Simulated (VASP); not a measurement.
# FeAs (Westerveldite): structure and properties in VASP, part 3 of 9

What structure and properties does LDA + U give FeAs (Westerveldite), and how near are they to the measured ones? The start is a cell from a database of measured crystal structures.

VASP 6.6.1; LDA, DFT+U (Fe d 5 eV), spin-polarised from a ferromagnetic start; plane waves and PAW (Fe, As).

Still holding for the runs below: The magnetic state follows from one typed start and may not be the lowest. Experiment finds antiferromagnetic order in this phase (below 69.6 K, arxiv:1012.5311), so this ferromagnetic run describes another state. The k-mesh is coarse for a metal.

So far. Step 2 (Relaxing cell and atoms (LDA + U)): It ends with a largest force of 0.010 eV/Å and a pressure of -0.01 GPa. The volume lies +11.0 % from that of the database's start. The relaxed cell has a, b, c = 5.704, 3.545, 6.071 Å (conventional setting).

The database entry behind the starting cell differs from later determinations by our own check (old inner coordinates), so it need not match the best structure at ambient conditions.

### Step 3. Second relaxation

The basis stayed that of the start cell while the cell moved. A rerun from the cell reached resets it; the error of the finite cutoff stays. The mesh changes with the cell too.

File INCAR:

```
SYSTEM = FeAs
PREC = Accurate
ENCUT = 400
EDIFF = 1E-06
NELM = 100
ISMEAR = 0
SIGMA = 0.05
LREAL = .FALSE.
ALGO = Normal
GGA = CA
NBANDS = 45
ISPIN = 2
MAGMOM = 3 3 3 3 0 0 0 0
LDAU = .TRUE.
LDAUTYPE = 2
LDAUL = 2 -1
LDAUU = 5 0
LDAUJ = 0 0
LDAUPRINT = 1
LASPH = .TRUE.
LMAXMIX = 4
LORBIT = 11
LWAVE = .FALSE.
LCHARG = .FALSE.
KPAR = 4
IBRION = 2
NSW = 60
ISIF = 3
EDIFFG = -0.01
```

File POSCAR:

```
FeAs
1.0
    5.7039906252      0.0000000000      0.0000000000
    0.0000000000      3.5451812960      0.0000000000
    0.0000000000      0.0000000000      6.0709272547
Fe As
4 4
Direct
    0.9889275962      0.7500000000      0.1940583399
    0.0110724038      0.2500000000      0.8059416601
    0.5110724038      0.2500000000      0.6940583399
    0.4889275962      0.7500000000      0.3059416601
    0.8067650121      0.7500000000      0.5825529353
    0.1932349879      0.2500000000      0.4174470647
    0.6932349879      0.2500000000      0.0825529353
    0.3067650121      0.7500000000      0.9174470647
```

File KPOINTS:

```
Automatic mesh
0
Gamma
4 6 4
0 0 0
```

The projector-augmented-wave data sets are Fe and As (LDA family, release 64).

Run with:

```bash
> mpirun -np 4 vasp_std
```

The program printed:

```text
[... set-up lines as in an earlier step ...]
 entering main loop
       N       E                     dE             d eps       ncg     rms          rms(c)
DAV:   1     0.366284614551E+03    0.36628E+03   -0.17577E+04  6480   0.101E+03
DAV:   2    -0.985119669563E+01   -0.37614E+03   -0.35262E+03  6515   0.270E+02
DAV:   3    -0.458602564216E+02   -0.36009E+02   -0.33518E+02  7563   0.101E+02
DAV:   4    -0.472023667701E+02   -0.13421E+01   -0.13258E+01  8230   0.187E+01
DAV:   5    -0.472318666180E+02   -0.29500E-01   -0.29478E-01  7822   0.244E+00    0.276E+01
DAV:   6    -0.475524997367E+02   -0.32063E+00   -0.52446E+01  8068   0.106E+02    0.332E+01
DAV:   7    -0.429603982448E+02    0.45921E+01   -0.17210E+01  7822   0.613E+01    0.100E+01
DAV:   8    -0.434483544131E+02   -0.48796E+00   -0.18752E+00  8945   0.723E+00    0.613E+00
DAV:   9    -0.436824310222E+02   -0.23408E+00   -0.16895E+00 10147   0.840E+00    0.283E+00
DAV:  10    -0.438519364175E+02   -0.16951E+00   -0.34399E-01  9121   0.319E+00    0.234E+00
DAV:  11    -0.441003840506E+02   -0.24845E+00   -0.62224E-01  9748   0.498E+00    0.154E+00
DAV:  12    -0.442369932515E+02   -0.13661E+00   -0.31714E-01  9432   0.364E+00    0.759E-01
DAV:  13    -0.442571868983E+02   -0.20194E-01   -0.39582E-02  8127   0.187E+00    0.338E-01
DAV:  14    -0.442576764570E+02   -0.48956E-03   -0.94159E-03  7704   0.862E-01    0.197E-01
DAV:  15    -0.442595666796E+02   -0.18902E-02   -0.28613E-03  9582   0.393E-01    0.102E-01
DAV:  16    -0.442599888579E+02   -0.42218E-03   -0.66904E-04  9535   0.207E-01    0.570E-02
DAV:  17    -0.442601230683E+02   -0.13421E-03   -0.22568E-04  9337   0.116E-01    0.380E-02
DAV:  18    -0.442602324765E+02   -0.10941E-03   -0.29457E-04  9743   0.129E-01    0.270E-02
DAV:  19    -0.442602922425E+02   -0.59766E-04   -0.14416E-04 10109   0.904E-02    0.155E-02
DAV:  20    -0.442603148058E+02   -0.22563E-04   -0.97108E-05  9682   0.697E-02    0.933E-03
DAV:  21    -0.442603188549E+02   -0.40491E-05   -0.21520E-05  7969   0.304E-02    0.378E-03
DAV:  22    -0.442603195308E+02   -0.67592E-06   -0.27683E-06  4500   0.105E-02
   1 F= -.44260320E+02 E0= -.44258635E+02  d E =-.442603E+02  mag=    11.7835
 curvature:   0.00 expect dE= 0.000E+00 dE for cont linesearch  0.000E+00
 trial: gam= 0.00000 g(F)=  0.882E-04 g(S)=  0.501E-03 ort = 0.000E+00 (trialstep = 0.100E+01)
 search vector abs. value=  0.590E-03
 bond charge predicted
       N       E                     dE             d eps       ncg     rms          rms(c)
DAV:   1    -0.442618080219E+02   -0.14892E-02   -0.37301E-02  8243   0.153E+00    0.279E-01
DAV:   2    -0.442611986374E+02    0.60938E-03   -0.53950E-03  7996   0.113E+00    0.297E-01
DAV:   3    -0.442608455683E+02    0.35307E-03   -0.71599E-04  7823   0.474E-01    0.848E-02
DAV:   4    -0.442607779033E+02    0.67665E-04   -0.26720E-04  9814   0.135E-01    0.484E-02
DAV:   5    -0.442607420136E+02    0.35890E-04   -0.79863E-05  8956   0.103E-01    0.147E-02
DAV:   6    -0.442607409673E+02    0.10463E-05   -0.77817E-06  8008   0.199E-02    0.741E-03
DAV:   7    -0.442607409488E+02    0.18510E-07   -0.19294E-06  4296   0.103E-02
   2 F= -.44260741E+02 E0= -.44259096E+02  d E =-.421418E-03  mag=    11.7889
[...]
3 F= -.44260830E+02 E0= -.44259206E+02  d E =-.510526E-03  mag=    11.7923
[...]
4 F= -.44261011E+02 E0= -.44259356E+02  d E =-.181274E-03  mag=    11.7867
[...]
5 F= -.44261011E+02 E0= -.44259357E+02  d E =-.181336E-03  mag=    11.7870
[...]
6 F= -.44261009E+02 E0= -.44259358E+02  d E =-.179364E-03  mag=    11.7874
 curvature:  -0.84 expect dE=-0.617E-04 dE for cont linesearch -0.219E-07
 trial: gam= 0.18286 g(F)=  0.550E-04 g(S)=  0.181E-04 ort =-0.389E-05 (trialstep = 0.111E+01)
 search vector abs. value=  0.913E-04
 bond charge predicted
       N       E                     dE             d eps       ncg     rms          rms(c)
DAV:   1    -0.442610272693E+02   -0.17532E-04   -0.61645E-03  6760   0.309E-01    0.546E-02
DAV:   2    -0.442610619743E+02   -0.34705E-04   -0.17921E-04  8380   0.810E-02    0.279E-02
DAV:   3    -0.442610667984E+02   -0.48241E-05   -0.73293E-06  8022   0.224E-02    0.993E-03
DAV:   4    -0.442610660137E+02    0.78474E-06   -0.95023E-07  3988   0.105E-02
   7 F= -.44261066E+02 E0= -.44259421E+02  d E =-.565930E-04  mag=    11.7875
 trial-energy change:   -0.000057  1 .order   -0.000064   -0.000081   -0.000047
 step:   2.6829(harm=  2.6829)  dis= 0.00213  next Energy=   -44.261107 (dE=-0.972E-04)
 reached required accuracy - stopping structural energy minimisation
```

Elapsed: 95 s, on 4 MPI ranks of Intel Xeon 6975P-C (Granite Rapids), shared host; peak memory 1.2 GiB; 6.3 min of CPU time.

OUTCAR, selected parts (step 3):

```text
  LATTYP: Found a simple orthorhombic cell.
 ALAT       =     3.5451812960
 B/A-ratio  =     1.6089418704
 C/A-ratio  =     1.7124447942

 Found     36 irreducible k-points:

   dimension x,y,z NGX =    40 NGY =   24 NGZ =   40
   dimension x,y,z NGXF=    80 NGYF=   48 NGZF=   80

   ENCUT  =  400.0 eV  29.40 Ry    5.42 a.u.   9.30  5.78  9.90*2*pi/ulx,y,z

   NELECT =      52.0000    total number of electrons

atom =   1  type =  1  l = 2

 onsite density matrix

spin component  1

  0.9313  0.0015 -0.0000  0.0000 -0.0000
  0.0015  0.9398 -0.0000 -0.0000  0.0000
 -0.0000 -0.0000  0.9448  0.0102 -0.0063
  0.0000 -0.0000  0.0102  0.9349  0.0075
 -0.0000  0.0000 -0.0063  0.0075  0.9507

spin component  2

  0.5514 -0.2714  0.0000  0.0000 -0.0000
 -0.2714  0.6254  0.0000 -0.0000 -0.0000
  0.0000  0.0000  0.1242 -0.0704 -0.0322
  0.0000 -0.0000 -0.0704  0.1752 -0.0010
 -0.0000 -0.0000 -0.0322 -0.0010  0.1267

 occupancies and eigenvectors

  o =  0.0631  v =  0.0000  0.0000  0.0000  0.0000  0.0000 -0.0000 -0.0000  0.7747  0.4898  0.3999      0.0000  0.0000  0.0000  0.0000  0.0000  0.0000  0.0000  0.0000  0.0000  0.0000
  o =  0.1352  v =  0.0000  0.0000  0.0000  0.0000  0.0000  0.0000  0.0000 -0.2261 -0.3760  0.8986      0.0000  0.0000  0.0000  0.0000  0.0000  0.0000  0.0000  0.0000  0.0000  0.0000
  o =  0.2279  v =  0.0000  0.0000  0.0000  0.0000  0.0000 -0.0000 -0.0000  0.5905 -0.7866 -0.1806      0.0000  0.0000  0.0000  0.0000  0.0000  0.0000  0.0000  0.0000  0.0000  0.0000
  o =  0.3145  v =  0.0000  0.0000  0.0000  0.0000  0.0000  0.7533  0.6576  0.0000  0.0000  0.0000      0.0000  0.0000  0.0000  0.0000  0.0000  0.0000  0.0000  0.0000  0.0000  0.0000
  o =  0.8623  v =  0.0000  0.0000  0.0000  0.0000  0.0000 -0.6576  0.7533 -0.0000  0.0000  0.0000      0.0000  0.0000  0.0000  0.0000  0.0000  0.0000  0.0000  0.0000  0.0000  0.0000
  o =  0.9248  v = -0.0000  0.0000 -0.5127  0.7829 -0.3524  0.0000  0.0000  0.0000  0.0000  0.0000      0.0000  0.0000  0.0000  0.0000  0.0000  0.0000  0.0000  0.0000  0.0000  0.0000
  o =  0.9310  v =  0.9856 -0.1689 -0.0000  0.0000 -0.0000  0.0000  0.0000  0.0000  0.0000  0.0000      0.0000  0.0000  0.0000  0.0000  0.0000  0.0000  0.0000  0.0000  0.0000  0.0000
  o =  0.9401  v = -0.1689 -0.9856 -0.0000 -0.0000  0.0000  0.0000  0.0000  0.0000  0.0000  0.0000      0.0000  0.0000  0.0000  0.0000  0.0000  0.0000  0.0000  0.0000  0.0000  0.0000
  o =  0.9508  v = -0.0000 -0.0000  0.7301  0.6135  0.3008  0.0000  0.0000  0.0000  0.0000  0.0000      0.0000  0.0000  0.0000  0.0000  0.0000  0.0000  0.0000  0.0000  0.0000  0.0000
  o =  0.9548  v =  0.0000  0.0000 -0.4517  0.1031  0.8862  0.0000  0.0000  0.0000  0.0000  0.0000      0.0000  0.0000  0.0000  0.0000  0.0000  0.0000  0.0000  0.0000  0.0000  0.0000

atom =   2  type =  1  l = 2

 onsite density matrix

spin component  1

  0.9313  0.0015 -0.0000  0.0000  0.0000
  0.0015  0.9398 -0.0000 -0.0000  0.0000
 -0.0000 -0.0000  0.9448  0.0102 -0.0063
  0.0000 -0.0000  0.0102  0.9349  0.0075
  0.0000  0.0000 -0.0063  0.0075  0.9507

spin component  2

  0.5514 -0.2714  0.0000 -0.0000 -0.0000
 -0.2714  0.6254  0.0000 -0.0000  0.0000
  0.0000  0.0000  0.1242 -0.0704 -0.0322
 -0.0000 -0.0000 -0.0704  0.1752 -0.0010
 -0.0000  0.0000 -0.0322 -0.0010  0.1267

 occupancies and eigenvectors

  o =  0.0631  v =  0.0000  0.0000  0.0000  0.0000  0.0000  0.0000  0.0000  0.7747  0.4898  0.3999      0.0000  0.0000  0.0000  0.0000  0.0000  0.0000  0.0000  0.0000  0.0000  0.0000
  o =  0.1352  v =  0.0000  0.0000  0.0000  0.0000  0.0000  0.0000 -0.0000 -0.2261 -0.3760  0.8986      0.0000  0.0000  0.0000  0.0000  0.0000  0.0000  0.0000  0.0000  0.0000  0.0000
  o =  0.2279  v =  0.0000  0.0000  0.0000  0.0000  0.0000  0.0000  0.0000  0.5905 -0.7866 -0.1806      0.0000  0.0000  0.0000  0.0000  0.0000  0.0000  0.0000  0.0000  0.0000  0.0000
  o =  0.3145  v =  0.0000  0.0000  0.0000  0.0000  0.0000 -0.7533 -0.6576  0.0000 -0.0000 -0.0000      0.0000  0.0000  0.0000  0.0000  0.0000  0.0000  0.0000  0.0000  0.0000  0.0000
  o =  0.8623  v =  0.0000  0.0000  0.0000  0.0000  0.0000  0.6576 -0.7533  0.0000 -0.0000 -0.0000      0.0000  0.0000  0.0000  0.0000  0.0000  0.0000  0.0000  0.0000  0.0000  0.0000
  o =  0.9248  v = -0.0000  0.0000 -0.5127  0.7829 -0.3524  0.0000  0.0000  0.0000  0.0000  0.0000      0.0000  0.0000  0.0000  0.0000  0.0000  0.0000  0.0000  0.0000  0.0000  0.0000
  o =  0.9310  v =  0.9856 -0.1689 -0.0000  0.0000 -0.0000  0.0000  0.0000  0.0000  0.0000  0.0000      0.0000  0.0000  0.0000  0.0000  0.0000  0.0000  0.0000  0.0000  0.0000  0.0000
  o =  0.9401  v = -0.1689 -0.9856 -0.0000 -0.0000  0.0000  0.0000  0.0000  0.0000  0.0000  0.0000      0.0000  0.0000  0.0000  0.0000  0.0000  0.0000  0.0000  0.0000  0.0000  0.0000
  o =  0.9508  v = -0.0000 -0.0000  0.7301  0.6135  0.3008  0.0000  0.0000  0.0000  0.0000  0.0000      0.0000  0.0000  0.0000  0.0000  0.0000  0.0000  0.0000  0.0000  0.0000  0.0000
  o =  0.9548  v =  0.0000  0.0000 -0.4517  0.1031  0.8862  0.0000  0.0000  0.0000  0.0000  0.0000      0.0000  0.0000  0.0000  0.0000  0.0000  0.0000  0.0000  0.0000  0.0000  0.0000

atom =   3  type =  1  l = 2

 onsite density matrix

spin component  1

  0.9313 -0.0015  0.0000 -0.0000 -0.0000
 -0.0015  0.9398  0.0000  0.0000 -0.0000
  0.0000  0.0000  0.9448 -0.0102 -0.0063
[...]
o =  0.2279  v =  0.0000  0.0000  0.0000  0.0000  0.0000  0.0000  0.0000  0.5905  0.7866 -0.1806      0.0000  0.0000  0.0000  0.0000  0.0000  0.0000  0.0000  0.0000  0.0000  0.0000
  o =  0.3145  v =  0.0000  0.0000  0.0000  0.0000  0.0000 -0.7533  0.6576 -0.0000 -0.0000  0.0000      0.0000  0.0000  0.0000  0.0000  0.0000  0.0000  0.0000  0.0000  0.0000  0.0000
  o =  0.8623  v =  0.0000  0.0000  0.0000  0.0000  0.0000 -0.6576 -0.7533  0.0000  0.0000 -0.0000      0.0000  0.0000  0.0000  0.0000  0.0000  0.0000  0.0000  0.0000  0.0000  0.0000
  o =  0.9248  v = -0.0000 -0.0000  0.5127  0.7829  0.3524  0.0000  0.0000  0.0000  0.0000  0.0000      0.0000  0.0000  0.0000  0.0000  0.0000  0.0000  0.0000  0.0000  0.0000  0.0000
  o =  0.9310  v =  0.9856  0.1689  0.0000  0.0000  0.0000  0.0000  0.0000  0.0000  0.0000  0.0000      0.0000  0.0000  0.0000  0.0000  0.0000  0.0000  0.0000  0.0000  0.0000  0.0000
  o =  0.9401  v =  0.1689 -0.9856  0.0000  0.0000 -0.0000  0.0000  0.0000  0.0000  0.0000  0.0000      0.0000  0.0000  0.0000  0.0000  0.0000  0.0000  0.0000  0.0000  0.0000  0.0000
  o =  0.9508  v =  0.0000 -0.0000  0.7301 -0.6135  0.3008  0.0000  0.0000  0.0000  0.0000  0.0000      0.0000  0.0000  0.0000  0.0000  0.0000  0.0000  0.0000  0.0000  0.0000  0.0000
  o =  0.9548  v = -0.0000 -0.0000 -0.4517 -0.1031  0.8862  0.0000  0.0000  0.0000  0.0000  0.0000      0.0000  0.0000  0.0000  0.0000  0.0000  0.0000  0.0000  0.0000  0.0000  0.0000

 E-fermi :   6.4788

 spin component 1
 k-point     1 :       0.0000    0.0000    0.0000
  band No.  band energies     occupation
    ...
     26       2.7611      1.00000
     27       2.9217      1.00000
     28       3.6430      1.00000
     29       4.3613      1.00000
     30       5.3149      1.00000
     31       7.8846      0.00000
     32       7.8944      0.00000
     33       8.0360      0.00000
     34       8.2869      0.00000
     35       8.4141      0.00000
    ...

 k-point     2 :       0.2500    0.0000    0.0000
  band No.  band energies     occupation
    ...
     26       2.4246      1.00000
     27       2.8928      1.00000
     28       4.8765      1.00000
     29       4.9021      1.00000
     30       6.4428      0.84594
     31       6.6254      0.00002
     32       7.4551      0.00000
     33       7.8901      0.00000
     34       7.9906      0.00000
     35       8.3950      0.00000
    ...

 k-point     3 :       0.5000    0.0000    0.0000
  band No.  band energies     occupation
    ...
     26       2.3849      1.00000
     27       4.3518      1.00000
     28       4.3518      1.00000
     29       6.1269      1.00000
     30       6.1269      1.00000
     31       6.5851      0.00132
     32       6.5851      0.00132
     33       8.0079      0.00000
     34       8.0079      0.00000
     35       8.1877      0.00000
    ...

 k-point     4 :       0.0000    0.1667    0.0000
  band No.  band energies     occupation
    ...
     28       3.4200      1.00000
     29       4.5998      1.00000
     30       5.2661      1.00000
     31       5.7991      1.00000
     32       6.1452      1.00000
     33       6.9345      0.00000
     34       8.2996      0.00000
     35       8.3224      0.00000
     36       8.8479      0.00000
     37      10.1715      0.00000
    ...

  Total       -0.0209814     -0.0428586     -0.0065102     -0.0000000      0.0000000      0.0000000
  in kB       -0.2733840     -0.5584413     -0.0848273     -0.0000000      0.0000000      0.0000000
  external PRESSURE =      -0.3055508 kB  Pullay stress =       0.0000000 kB

  energy-cutoff  :      400.00
  volume of cell :      122.96
      direct lattice vectors                 reciprocal lattice vectors
     5.714398898  0.000000000  0.000000000     0.174996534  0.000000000  0.000000000
    -0.000000000  3.553909818  0.000000000    -0.000000000  0.281380241  0.000000000
     0.000000000  0.000000000  6.054720493     0.000000000  0.000000000  0.165160390

 POSITION                                       TOTAL-FORCE (eV/Angst)
 -----------------------------------------------------------------------------------
      5.65176      2.66543      1.17615        -0.000964     -0.000000      0.004941
      0.06264      0.88848      4.87857         0.000964      0.000000     -0.004941
      2.91984      0.88848      4.20351         0.000964      0.000000      0.004941
      2.79456      2.66543      1.85121        -0.000964     -0.000000     -0.004941
      4.60674      2.66543      3.52888        -0.004068     -0.000000      0.008004
      1.10766      0.88848      2.52584         0.004068      0.000000     -0.008004
      3.96485      0.88848      0.50152         0.004068      0.000000      0.008004
      1.74954      2.66543      5.55320        -0.004068     -0.000000     -0.008004
 -----------------------------------------------------------------------------------
    total drift:                               -0.000000     -0.000000      0.000000

  FREE ENERGIE OF THE ION-ELECTRON SYSTEM (eV)
  ---------------------------------------------------
  free  energy   TOTEN  =       -44.2610660137 eV

  energy  without entropy=      -44.2577750635  energy(sigma->0) =      -44.25942054

 total charge
# of ion       s       p       d       tot
------------------------------------------
    1        0.385   0.452   6.278   7.115
    2        0.385   0.452   6.278   7.115
    3        0.385   0.452   6.278   7.115
    4        0.385   0.452   6.278   7.115
    5        1.256   1.516   0.056   2.828
    6        1.256   1.516   0.056   2.828
    7        1.256   1.516   0.056   2.828
    8        1.256   1.516   0.056   2.828
--------------------------------------------------
tot          6.564   7.875  25.334  39.772

 magnetization (x)
# of ion       s       p       d       tot
------------------------------------------
    1        0.025   0.015   3.095   3.135
    2        0.025   0.015   3.095   3.135
    3        0.025   0.015   3.095   3.135
    4        0.025   0.015   3.095   3.135
    5        0.026  -0.138   0.001  -0.111
    6        0.026  -0.138   0.001  -0.111
    7        0.026  -0.138   0.001  -0.111
    8        0.026  -0.138   0.001  -0.111
--------------------------------------------------
tot          0.204  -0.493  12.383  12.094

[... 4 parts as in an earlier step ...]

[... 11 further parts left out ...]
```

Step by step:

| step | energy less that of the first step (eV) | largest force (eV/Å) | pressure (GPa) | volume (Å³) |
| --- | --- | --- | --- | --- |
| 1 | 0.0000 | 0.0207 | 0.11 | 122.76 |
| 2 | -0.0004 | 0.0170 | -0.03 | 122.95 |
| 3 | -0.0005 | 0.0160 | -0.16 | 123.09 |
| 4 | -0.0007 | 0.0149 | 0.03 | 122.93 |
| 5 | -0.0007 | 0.0151 | 0.03 | 122.94 |
| 6 | -0.0007 | 0.0150 | 0.02 | 122.95 |
| 7 | -0.0007 | 0.0090 | -0.03 | 122.96 |

| conventional cell, symmetrised | before | after | change |
| --- | --- | --- | --- |
| a (Å) | 5.704 | 5.714 | +0.2 % |
| b (Å) | 3.545 | 3.554 | +0.2 % |
| c (Å) | 6.071 | 6.055 | -0.3 % |
| volume (Å³/atom) | 15.35 | 15.37 | +0.2 % |

The relaxed structure:

```xyz
8
Lattice="5.7144 0.0000 0.0000 0.0000 3.5539 0.0000 0.0000 0.0000 6.0547" Properties=species:S:1:pos:R:3 pbc="T T T"
Fe    5.6518    2.6654    1.1762
Fe    0.0626    0.8885    4.8786
Fe    2.9198    0.8885    4.2035
Fe    2.7946    2.6654    1.8512
As    4.6067    2.6654    3.5289
As    1.1077    0.8885    2.5258
As    3.9649    0.8885    0.5015
As    1.7495    2.6654    5.5532
```

Numbers from this step:

```yaml
free_energy_toten: -44.26 eV
energy_at_zero_smearing: -44.26 eV
fermi_energy: 6.479 eV
pressure: -0.03056 GPa
moment_of_the_cell_from_the_last_line_of_the_log: 11.79 μB
scf_cycles_over_all_ionic_steps: 53
```

It ends with a largest force of 0.009 eV/Å and a pressure of -0.03 GPa.

(Part 3 of 9 ends here.)

[Lines on the potential files, build, host, timing and source positions are cut from VASP's logs without a mark.]

[Logs are printed without paths, hosts, clocks, repeated set-up lines and the standing remarks that a program may print on its own settings, such as how far it seeks lower states.]

[Hosts, paths, dates, database ids (printed as entryN), source tags and the programs' standing remarks are cut or masked in the printed files.]

[A measured line is paired with the nearest computed mode of its activity, which favours agreement.]

[In band tables of VASP the shares of atoms and orbitals are scaled to a sum of 1 inside the atoms' spheres.]
